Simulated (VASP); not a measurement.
**K3Sr: single point with PBEsol**

The system is K3Sr.

```
K Sr
1.0
     0.00000    5.08851    5.08851
     5.08851    0.00000    5.08851
     5.08851    5.08851    0.00000
K Sr
3 1
Direct
  0.25000 0.25000 0.25000
  0.75000 0.75000 0.75000
  0.50000 0.50000 0.50000
  0.00000 0.00000 0.00000
```

- Program: VASP 6.6.1
- Task: single point
- Functional: PBEsol
- Potentials or basis: VASP PAW PBE potentials, release 64 (K_sv, Sr_sv)
- Cutoff: 520 eV
- k mesh: 4 × 4 × 4
- Occupations: fermi-dirac, width 0.02 eV
- Spin: no spin polarisation

```json
{
 "Pressure": "0.0 GPa"
}
```

Levels at points of the mesh, in eV from the Fermi level:
```
           k point  band 14  band 15  band 16  band 17  band 18  band 19  band 20  band 21  band 22  band 23
(0.00, 0.00, 0.00)   -15.09   -15.09   -15.09    -2.57     0.90     0.90     0.90     0.99     0.99     1.34
(0.50, 0.00, 0.00)   -15.10   -15.10   -15.10    -1.58    -1.08     0.79     0.79     1.00     1.09     1.09
(0.50, 0.50, 0.00)   -15.10   -15.10   -15.09    -1.22    -0.77     0.04     0.13     0.63     0.63     1.62
```

It took 50 s on 1 thread of AMD EPYC 7R13 Processor (Zen 3) (shared host), peak memory 0.37 GiB.

Caveat: the PAW data sets were made with another functional, which shifts forces and pressure a little.
